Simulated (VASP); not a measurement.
VASP 6.6.1 run: CaC$_{2}$

INCAR

```
PREC = Accurate
NSW = 0
LCHARG = .FALSE.
NELM = 59
SIGMA = 0.02
IBRION = -1
ISMEAR = -1
ISIF = 2
NBANDS = 16
LASPH = .TRUE.
LWAVE = .FALSE.
MAGMOM = -1 1 -1
ENCUT = 520
LREAL = .FALSE.
EDIFF = 1E-7
ISPIN = 2
GGA = PE
```

KPOINTS

```
KPOINTS created by Atomic Simulation Environment
0
Gamma
10 10 10
0 0 0
```

POSCAR

```
Ca C
 1.0000000000000000
    -1.9332544021717313    1.9332544021717313    3.1964262265061998
     1.9332544021717313   -1.9332544021717313    3.1964262265061998
     1.9332544021717313    1.9332544021717313   -3.1964262265061998
 Ca  C
   1   2
Cartesian
  0.0000000000000000 -0.0000000000000000  0.0000000000000000
 -0.0000000000000001  0.0000000000000001  3.8223617911117507
 -0.0000000000000000  0.0000000000000000  2.5704906619006485
```

The recommended PBE PAW datasets give the neutral cell 18 valence electrons.

Command

```
mpirun -np 1 vasp_std
```

Q: Predict the outcome of this run.

A: It converged. Results: pressure 1.7 GPa; largest force 0.76 eV/Å; magnetic moment of the cell 0.00 μB.

OSZICAR

```
N       E                     dE             d eps       ncg     rms          rms(c)
DAV:   1     0.116455166216E+03    0.11646E+03   -0.85302E+03  6528   0.103E+03
DAV:   2    -0.166332068268E+02   -0.13309E+03   -0.12793E+03  8392   0.267E+02
DAV:   3    -0.222658143617E+02   -0.56326E+01   -0.56119E+01  8664   0.545E+01
DAV:   4    -0.225011456467E+02   -0.23533E+00   -0.23525E+00 10128   0.935E+00
DAV:   5    -0.225030156753E+02   -0.18700E-02   -0.18699E-02  8720   0.854E-01    0.106E+01
DAV:   6    -0.204530696116E+02    0.20499E+01   -0.54166E+00  7840   0.132E+01    0.466E+00
DAV:   7    -0.202868554887E+02    0.16621E+00   -0.17715E+00  8840   0.741E+00    0.240E+00
DAV:   8    -0.203151522786E+02   -0.28297E-01   -0.18815E-01  8000   0.292E+00    0.112E+00
DAV:   9    -0.203197629350E+02   -0.46107E-02   -0.22750E-02  9000   0.117E+00    0.287E-01
DAV:  10    -0.203211209683E+02   -0.13580E-02   -0.27090E-03  8584   0.381E-01    0.109E-01
DAV:  11    -0.203215488763E+02   -0.42791E-03   -0.11852E-03  9328   0.224E-01    0.756E-02
DAV:  12    -0.203216297310E+02   -0.80855E-04   -0.19194E-04  7600   0.103E-01    0.304E-02
DAV:  13    -0.203216384329E+02   -0.87019E-05   -0.41191E-05  9016   0.455E-02    0.133E-02
DAV:  14    -0.203216426056E+02   -0.41727E-05   -0.15083E-05  9224   0.308E-02    0.504E-03
DAV:  15    -0.203216426469E+02   -0.41388E-07   -0.14505E-06  9408   0.965E-03    0.234E-03
DAV:  16    -0.203216425725E+02    0.74422E-07   -0.95508E-08  5920   0.246E-03
   1 F= -.20321643E+02 E0= -.20321643E+02  d E =-.578661E-12  mag=    -0.0000
```

On sound settings PBE gives a gap of 1.33 eV on its mesh and a pressure of 1.7 GPa for the intended cell.

The VASP run behind this (3 atoms in its input) needed 1.9 min of wall time on one MPI rank of Intel Xeon Platinum 8488C. The host was shared with other jobs.
